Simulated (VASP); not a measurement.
# A VASP 6.6.1 single-point calculation on KTaO3

INCAR

```
METAGGA = MBJ
ISMEAR = -1
NSW = 0
ENCUT = 520
NELM = 51
LWAVE = .FALSE.
PREC = Accurate
ISIF = 2
EDIFF = 1E-7
SIGMA = 0.02
IBRION = -1
LCHARG = .FALSE.
NBANDS = 27
LREAL = .FALSE.
LASPH = .TRUE.
```

KPOINTS

```
KPOINTS created by Atomic Simulation Environment
0
Gamma
6 6 6
0 0 0
```

POSCAR

```
K  Ta O
 1.0000000000000000
     3.9514266883000002    0.0000000000000000    0.0000000000000000
     0.0000000000000000    3.9514266883000002    0.0000000000000000
     0.0000000000000000    0.0000000000000000    3.9514266883000002
 K   Ta  O
   1   1   3
Cartesian
  1.9757133441500001  1.9757133441500001  1.9757133441500001
  0.0000000000000000  0.0000000000000000  0.0000000000000000
  1.9757133441500001  0.0000000000000000  0.0000000000000000
  0.0000000000000000  1.9757133441500001  0.0000000000000000
  0.0000000000000000  0.0000000000000000  1.9757133441500001
```

The recommended PBE PAW datasets give the neutral cell 38 valence electrons.

Command

```
mpirun -np 1 vasp_std
```

Problem. How does this run end, and what does it give?

Solution. It didn't converge.

OSZICAR

```
N       E                     dE             d eps       ncg     rms          rms(c)
DAV:   1     0.120786429330E+04    0.12079E+04   -0.20753E+04  1080   0.142E+03
DAV:   2     0.864952801674E+03   -0.34291E+03   -0.33204E+03  1252   0.401E+02
DAV:   3     0.845224817325E+03   -0.19728E+02   -0.19613E+02  1776   0.898E+01
DAV:   4     0.844828939258E+03   -0.39588E+00   -0.39382E+00  1586   0.969E+00
DAV:   5     0.844824415297E+03   -0.45240E-02   -0.45231E-02  1537   0.919E-01    0.378E+01
DAV:   6     0.850048260130E+03    0.52238E+01   -0.71546E+01  1376   0.749E+01    0.145E+01
DAV:   7     0.847985819260E+03   -0.20624E+01   -0.22048E+01  1192   0.293E+01    0.148E+01
DAV:   8     0.852812594985E+03    0.48268E+01   -0.15369E+01  1232   0.243E+01    0.512E+00
DAV:   9     0.852799297747E+03   -0.13297E-01   -0.81778E+00  1177   0.172E+01    0.470E+00
DAV:  10     0.854549182375E+03    0.17499E+01   -0.25414E+00  1348   0.992E+00    0.225E+00
...
DAV:  43     0.856025950016E+03    0.19485E-03   -0.67035E-09   624   0.697E-04    0.810E-05
DAV:  44     0.856025971450E+03    0.21434E-04   -0.12404E-09   621   0.302E-04    0.707E-05
DAV:  45     0.856026088708E+03    0.11726E-03   -0.37400E-09   618   0.463E-04    0.358E-04
DAV:  46     0.856026090489E+03    0.17813E-05   -0.13018E-09   621   0.279E-04    0.297E-04
DAV:  47     0.856026086596E+03   -0.38929E-05   -0.29801E-10   621   0.129E-04    0.310E-04
DAV:  48     0.856025967957E+03   -0.11864E-03   -0.23860E-09   621   0.395E-04    0.976E-05
DAV:  49     0.856025948721E+03   -0.19236E-04   -0.10167E-09   615   0.251E-04    0.145E-04
DAV:  50     0.856025892374E+03   -0.56347E-04   -0.57014E-10   603   0.209E-04    0.202E-05
DAV:  51     0.856025880724E+03   -0.11650E-04   -0.30372E-10   603   0.140E-04
   1 F= 0.85602588E+03 E0= 0.85602588E+03  d E =-.894593E-13
```

Standard output (part)

```
POSCAR found type information on POSCAR K TaO
 POSCAR found :  3 types and       5 ions
 LDA part: xc-table for (None), standard interpolation
 POSCAR, INCAR and KPOINTS ok, starting setup
 WAVECAR not read
 entering main loop
|     The electronic self-consistency was not achieved in the given           |
|     number of steps (NELM). The forces and other quantities evaluated       |
|     might not be reliable so examine the results carefully. If you find     |
|     spurious results, we suggest increasing NELM, if you were close to      |
|     convergence or switching to a different ALGO or adjusting the           |
|     density mixing parameters otherwise.                                    |
```

Timing: the VASP run behind this (5 atoms in its input) lasted 2.3 min of wall time on one MPI rank of Intel Xeon Platinum 8488C. The host was shared, so the time is rough.
